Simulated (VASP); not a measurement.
# B13N12 (a cell with a defect) in VASP: single point with PBE+D3(BJ)

Aim: the single point of B13N12 (a cell with a defect) with PBE+D3(BJ).

Program: VASP 6.6.1. These are calculated values, not measurements. Logs are shortened: lines on timing, memory, paths and dates and some standing lists are left out, and cuts for length are marked.

## Step 1: The cell of the first run

The cell holds a defect, 25 atoms: a = 6.642 Å, b = 6.642 Å, c = 6.642 Å, α = 98.45°, β = 111.01°, γ = 119.63°.

## Step 2: Single point, PBE+D3(BJ), collinear spin

The input, INCAR:

```
SYSTEM = B13N12
  PREC = Accurate
  ENCUT = 520
  EDIFF = 1E-7
  ISMEAR = 0
  SIGMA = 0.02
  LREAL = Auto
  LASPH = .True.
  NELM = 150
  ALGO = Normal
  ISIF = 2
  LWAVE = .False.
  LCHARG = .True.
  ISPIN = 2
  MAGMOM = 0 0 0 0 0 0 0 0 0 0 0 0 0.16 0 0 0 0 0 0 0 0 0 0 0 0
  LORBIT = 11
  GGA = PE
  IVDW = 12
  LELF = .True.
  LVHAR = .True.
  NBANDS = 72
```

The input, KPOINTS:

```
Automatic mesh
0
Gamma
  2 2 2
  0.5 0.5 0.5
```

The input, POSCAR:

```
B13N12
1.0
   -3.7615274048      3.3394821732      4.3376638236
    3.7615274048      3.3394821732     -4.3376638236
   -3.7615274048     -3.3394821732     -4.3376638236
B N
13 12
Direct
    0.4914940893      0.2372794609      0.7509868744
    0.3523029464      1.0163324422      0.3338378300
    0.6152881512      0.9408620768      0.6599418206
    0.5173274481      0.7689993834      0.2525875208
    0.8206520982      0.2372688068      0.0801543441
    0.3255675982      0.4898132829      0.8464797146
    0.8507686874      0.7689810814      0.5860442956
    0.1780415516      0.2558396353      0.4121670419
    0.6694414192      0.5039509591      0.1688851445
    1.0168505373      1.0163123899      0.9984033983
    0.9777060636      0.4898083991      0.4986223314
    0.1740973882      0.7587652776      0.9190461524
    0.3783176233      0.6226472348      0.5786802263
    0.5261468970      0.9444422097      0.4144370397
    0.3322893482      0.6665647365      0.0027002418
    0.6820823530      0.6818272473      0.3341173087
    0.4967703184      0.4132285110      0.9183052070
    0.8643516625      0.9444122637      0.7526687542
    0.3343773870      0.1646414383      0.5010721376
    0.8293026712      0.4132300641      0.2508322775
    0.1891329164      0.9388130750      0.0840548073
    0.6419498412      0.1422630842      0.8346818279
    0.9982303671      0.6665565029      0.6686524913
    0.9979206097      0.1646204983      0.1646328015
    0.1535153386      0.4054973847      0.5863597775
```

Potentials or basis: VASP PAW PBE potentials, release 64 (B, N).

Run with:

```console
> cat potpaw_PBE.64/B/POTCAR potpaw_PBE.64/N/POTCAR > POTCAR
> mpirun -np 1 vasp_std > vasp.out
```

OUTCAR:

```text
SYSTEM = B13N12
   PREC = Accurate
   ENCUT = 520
   EDIFF = 1E-7
   ISMEAR = 0
   LREAL = Auto
   LASPH = .True.
   NELM = 150
   ISIF = 2
   ISPIN = 2
   LORBIT = 11
   GGA = PE
   IVDW = 12
 IVDW          = 12

 ion  position               nearest neighbor table
   1  0.491  0.237  0.751-  22 1.43  19 1.45  17 1.47
   2  0.352  0.016  0.334-  14 1.42  21 1.45  19 1.45
   3  0.615  0.941  0.660-  22 1.53  18 1.53  14 1.53  13 1.73
   4  0.517  0.769  0.253-  14 1.43  15 1.45  16 1.46
   5  0.821  0.237  0.080-  22 1.43  24 1.45  20 1.47
   6  0.326  0.490  0.846-  15 1.42  17 1.43  25 1.51  13 2.16
   7  0.851  0.769  0.586-  18 1.43  23 1.45  16 1.46
   8  0.178  0.256  0.412-  19 1.44  24 1.44  25 1.52  13 1.97
   9  0.669  0.504  0.169-  16 1.44  17 1.45  20 1.45
  10  0.017  0.016  0.998-  18 1.42  21 1.45  24 1.45
  11  0.978  0.490  0.499-  23 1.42  20 1.43  25 1.51  13 2.16
  12  0.174  0.759  0.919-  21 1.44  15 1.45  23 1.45
  13  0.378  0.623  0.579-  25 1.50   3 1.73   8 1.97  11 2.16   6 2.16
  14  0.526  0.944  0.414-   2 1.42   4 1.43   3 1.53
  15  0.332  0.667  0.003-   6 1.42  12 1.45   4 1.45
  16  0.682  0.682  0.334-   9 1.44   4 1.46   7 1.46
  17  0.497  0.413  0.918-   6 1.43   9 1.45   1 1.47
  18  0.864  0.944  0.753-  10 1.42   7 1.43   3 1.53
  19  0.334  0.165  0.501-   8 1.44   1 1.45   2 1.45
  20  0.829  0.413  0.251-  11 1.43   9 1.45   5 1.47
  21  0.189  0.939  0.084-  12 1.44  10 1.45   2 1.45
  22  0.642  0.142  0.835-   5 1.43   1 1.43   3 1.53
  23  0.998  0.667  0.669-  11 1.42  12 1.45   7 1.45
  24  0.998  0.165  0.165-   8 1.44   5 1.45  10 1.45
  25  0.154  0.405  0.586-  13 1.50   6 1.51  11 1.51   8 1.52

  LATTYP: Found a body centered orthorhombic cell.
 ALAT       =     6.6789643464
 B/A-ratio  =     1.1263804416
 C/A-ratio  =     1.2989031229

  Lattice vectors:

 A1 = (  -3.7615274048,  -3.3394821732,   4.3376638236)
 A2 = (   3.7615274048,   3.3394821732,   4.3376638236)
 A3 = (  -3.7615274048,   3.3394821732,  -4.3376638236)

Analysis of symmetry for initial positions (statically):
=====================================================================
 Subroutine PRICEL returns:
 Original cell was already a primitive cell.

 Routine SETGRP: Setting up the symmetry group for a
 body centered orthorhombic supercell.

 Subroutine GETGRP returns: Found  1 space group operations
 (whereof  1 operations were pure point group operations)
 out of a pool of  8 trial point group operations.

The static configuration has the point symmetry C_1 .

Analysis of symmetry for dynamics (positions and initial velocities):
=====================================================================
 Subroutine PRICEL returns:
 Original cell was already a primitive cell.

 Routine SETGRP: Setting up the symmetry group for a
 body centered orthorhombic supercell.

 Subroutine GETGRP returns: Found  1 space group operations
 (whereof  1 operations were pure point group operations)
 out of a pool of  8 trial point group operations.

The dynamic configuration has the point symmetry C_1 .

Analysis of structural, dynamic, and magnetic symmetry:
=====================================================================
 Subroutine PRICEL returns:
 Original cell was already a primitive cell.

 Routine SETGRP: Setting up the symmetry group for a
 body centered orthorhombic supercell.

 Subroutine GETGRP returns: Found  1 space group operations
 (whereof  1 operations were pure point group operations)
 out of a pool of  8 trial point group operations.

The overall configuration has the point symmetry C_1 .

 Subroutine INISYM returns: Found  1 space group operations
 (whereof  1 operations are pure point group operations),
 and found     1 'primitive' translations

----------------------------------------------------------------------------------------

                                     Primitive cell

  volume of cell :     217.9512

  direct lattice vectors                    reciprocal lattice vectors
    -3.761527405  3.339482173  4.337663824    -0.132924726  0.149723812  0.000000000
     3.761527405  3.339482173 -4.337663824     0.000000000  0.149723812 -0.115269422
    -3.761527405 -3.339482173 -4.337663824    -0.132924726  0.000000000 -0.115269422

  length of vectors
[... 96 lines left out ...]
   NGXF,Y,Z  is equivalent  to a cutoff of  25.03, 25.03, 25.03 a.u.
 SYSTEM =  B13N12
   PREC   = accura    normal or accurate (medium, high low for compatibility)
   ISTART =      0    job   : 0-new  1-cont  2-samecut
   ICHARG =      2    charge: 1-file 2-atom 10-const
   ISPIN  =      2    spin polarized calculation?
   LNONCOLLINEAR =      F non collinear calculations
   LSORBIT =      F    spin-orbit coupling
   LASPH  =      T    aspherical Exc in radial PAW
   ENCUT  =  520.0 eV  38.22 Ry    6.18 a.u.  12.35 12.35 12.35*2*pi/ulx,y,z
   NELM   =    150;   NELMIN=  2; NELMDL= -5     # of ELM steps
   EDIFF  = 0.1E-06   stopping-criterion for ELM
   LREAL  =      T    real-space projection
   EDIFFG = 0.1E-05   stopping-criterion for IOM
   NSW    =      0    number of steps for IOM
   IBRION =     -1    ionic relax: 0-MD 1-quasi-New 2-CG
   NFREE  =      0    steps in history (QN), initial steepest desc. (CG)
   ISIF   =      2    stress and relaxation
   ISYM   =      2    0-nonsym 1-usesym 2-fastsym
   POTIM  = 0.5000    time-step for ionic-motion
   TEBEG  =    0.0;   TEEND  =   0.0 temperature during run
   PSTRESS=    0.0 pullay stress
   NELECT =      99.0000    total number of electrons
   NUPDOWN=      -1.0000    fix difference up-down
   EMIN   =  10.00;   EMAX   =-10.00  energy-range for DOS
   EFERMI =   0.00;   METHOD = LEGACY
   ISMEAR =     0;   SIGMA  =   0.02  broadening in eV -4-tet -1-fermi 0-gaus
   EFERMI_NEDOS =   21; number of points for ismear=-14 and -15
   IALGO  =     38    algorithm
   IMIX   =      4    mixing-type and parameters
     AMIX     =   0.40;   BMIX     =  1.00
     AMIX_MAG =   1.60;   BMIX_MAG =  1.00
  volume/ion in A,a.u.               =       8.72        58.83
  Fermi-wavevector in a.u.,A,eV,Ry     =   1.258443  2.378112 21.547251  1.583678
  Thomas-Fermi vector in A             =   2.392052
   LORBIT       =     11    0 simple, 1 ext, 2 COOP (PROOUT), +10 PAW based schemes
   GGA     = PE    functional components
   LHFCALC =     F    Hartree Fock is set to
   AEXX    =    0.0000 exact exchange contribution
   IVDW    =    12    specifies the selected vdW correction
   LEPSILON=     F    determine dielectric tensor
   LRPA    =     F    only Hartree local field effects (RPA)
 spin polarized calculation
 Gauss-broadening in eV      SIGMA  =   0.02
  energy-cutoff  :      520.00
  volume of cell :      217.95
 maximum number of plane-waves:      5886
 NGX is ok and might be reduce to    50
   NGX = 25   NGY = 25   NGZ = 25

 number of electron      98.9999999 magnetization       0.9999793

 Free energy of the ion-electron system (eV)
  ---------------------------------------------------
  ext. energy  EPLUGINS =         0.00000000
  ---------------------------------------------------
  free energy    TOTEN  =      -211.56731088 eV

  energy without entropy =     -211.56731088  energy(sigma->0) =     -211.56731088

 E-fermi :   4.6447     XC(G=0): -10.3021

 val. band max:        4.4821512408   @ k =   0.2500   0.2500   0.2500
 cond. band min:       5.0355528322   @ k =   0.2500  -0.2500   0.2500
 fundamental gap:      0.5534015914
 Fermi energy:         4.6446967379

 spin component 1

 k-point     1 :       0.2500    0.2500    0.2500
  band No.  band energies     occupation
      1     -15.8856      1.00000
      2     -14.5346      1.00000
      3     -14.3893      1.00000
      4     -14.0968      1.00000
      5     -13.3178      1.00000
      6     -12.4954      1.00000
[... 245 lines left out ...]
     60      10.5509      0.00000
     61      10.9262      0.00000
 Fermi energy:         4.6446967379

 spin component 2

 k-point     1 :       0.2500    0.2500    0.2500
  band No.  band energies     occupation
      1     -15.7878      1.00000
      2     -14.5187      1.00000
      3     -14.3642      1.00000
      4     -14.0738      1.00000
      5     -13.2748      1.00000
      6     -12.4801      1.00000
[... 245 lines left out ...]
     60      10.6004      0.00000
     61      11.0206      0.00000
 [bands above 61 left out]

------------------------ aborting loop because EDIFF is reached ----------------------------------------

 Edisp (eV)   -3.66080

 E8    (eV) :    -1.0799

  FORCE on cell =-STRESS in cart. coord.  units (eV):
  Direction    XX          YY          ZZ          XY          YZ          ZX
  --------------------------------------------------------------------------------------
  -------------------------------------------------------------------------------------
  Total       6.32587     2.22743     4.73219     0.00073     2.26836    -0.00080
  in kB      46.50198    16.37403    34.78675     0.00534    16.67487    -0.00591
  external pressure =       32.55 kB  Pullay stress =        0.00 kB

 VOLUME and BASIS-vectors are now :
 -----------------------------------------------------------------------------
  energy-cutoff  :      520.00
  volume of cell :      217.95
      direct lattice vectors                 reciprocal lattice vectors
    -3.761527405  3.339482173  4.337663824    -0.132924726  0.149723812  0.000000000
     3.761527405  3.339482173 -4.337663824     0.000000000  0.149723812 -0.115269422
    -3.761527405 -3.339482173 -4.337663824    -0.132924726  0.000000000 -0.115269422

 POSITION                                       TOTAL-FORCE (eV/Angst)
 -----------------------------------------------------------------------------------
     -3.78109     -0.07418     -2.15483        -0.004308     -0.002349      0.008409
     -2.51950      0.11621      0.00925        -0.002135      0.006486     -0.002514
     -1.25773      2.99287     -4.27484         0.000119     -0.011972      0.005193
     -0.00344      3.45215     -2.18731        -0.003007      0.001924     -0.007512
     -2.49592      3.26523      2.18284         0.003913     -0.002228      0.006647
     -2.56624     -0.10385     -4.38419        -0.006295     -0.013571     -0.010928
[... 17 lines left out ...]
     -3.75375      3.33250      2.90045         0.000212      0.004686     -0.001342
     -1.25777     -0.09132     -3.63645        -0.000116     -0.021619      0.000237
 -----------------------------------------------------------------------------------
    total drift:                               -0.001585     -0.000578     -0.002452

  FREE ENERGIE OF THE ION-ELECTRON SYSTEM (eV)
  ---------------------------------------------------
  free  energy   TOTEN  =      -215.2281098627 eV

  energy  without entropy=     -215.2281098627  energy(sigma->0) =     -215.22810986

 total charge

# of ion       s       p       d       tot
------------------------------------------
    1        0.741   1.421   0.000   2.162
    2        0.747   1.444   0.000   2.192
    3        0.679   1.380   0.000   2.058
    4        0.746   1.431   0.000   2.177
    5        0.741   1.421   0.000   2.162
    6        0.742   1.425   0.000   2.167
[... 17 lines left out ...]
   24        1.225   2.791   0.000   4.016
   25        1.236   2.773   0.000   4.010
--------------------------------------------------
tot         24.379  51.590   0.000  75.968

 magnetization (x)

# of ion       s       p       d       tot
------------------------------------------
    1        0.000   0.004   0.000   0.004
    2       -0.000   0.003   0.000   0.003
    3        0.001   0.002   0.000   0.003
    4       -0.000   0.000   0.000   0.000
    5        0.000   0.004   0.000   0.004
    6        0.001   0.008   0.000   0.009
[... 17 lines left out ...]
   24        0.002   0.039   0.000   0.040
   25        0.003   0.032   0.000   0.034
--------------------------------------------------
tot          0.052   0.510   0.000   0.562
```

Wall time 5.2 min (1 thread of Intel Xeon Platinum 8375C at 2.90GHz (Ice Lake), shared host); peak memory 0.46 GiB.

Results:

```yaml
Free_energy: -215.2281 eV
Pressure: 3.3 GPa
Largest_force: 0.058 eV/Å
Band_gap_on_the_k_mesh: 0.55 eV
Net_moment: 1.00 μB per cell
Site_moments: B +0.00, +0.01, +0.05, +0.29 (each value once); N +0.00, +0.02, +0.04, +0.01, +0.03 (each value once) μB
Valence_electrons_inside_the_program's_atomic_spheres: B 2.16, 2.19, 2.06, 2.18, 2.17, 2.14, 1.85 (each value once); N 4.00, 4.03, 4.01, 4.02 (each value once)
Dispersion_energy_per_atom: -0.146 eV
```

Forces in eV/Å, atoms in the order of the input:
```
B   -0.004 -0.002  0.008
B   -0.002  0.006 -0.003
B    0.000 -0.012  0.005
B   -0.003  0.002 -0.008
B    0.004 -0.002  0.007
B   -0.006 -0.014 -0.011
B    0.003  0.001 -0.009
B    0.001 -0.010  0.015
B    0.001  0.004  0.002
B    0.003  0.006 -0.004
B    0.005 -0.014 -0.010
B    0.000  0.000  0.000
B    0.001  0.058  0.002
N   -0.001 -0.005  0.001
N    0.002  0.001  0.003
N    0.000 -0.003  0.007
N    0.001  0.001 -0.001
N    0.001 -0.005  0.000
N    0.000  0.004 -0.001
N    0.000  0.001 -0.002
N   -0.001 -0.007  0.002
N    0.000  0.004 -0.007
N   -0.002  0.002  0.004
N    0.000  0.005 -0.001
N    0.000 -0.022  0.000
```

Stress tensor (GPa, compression positive):
```
4.65 0.00 0.00
0.00 1.64 1.67
0.00 1.67 3.48
```

Levels at points of the mesh, in eV from the valence-band top:
Spin up:
```tsv
k point	band 47	band 48	band 49	band 50	band 51	band 52	band 53	band 54
(0.25, 0.25, 0.25)	-2.83	-2.73	-1.05	0.00	0.86	3.02	3.24	3.67
```
Spin down:
| k point | band 47 | band 48 | band 49 | band 50 | band 51 | band 52 |
| --- | --- | --- | --- | --- | --- | --- |
| (0.25, 0.25, 0.25) | -2.78 | -2.69 | -0.85 | 1.01 | 1.14 | 3.09 |

Caveat: the k points lie up to 0.59 Å⁻¹ apart.
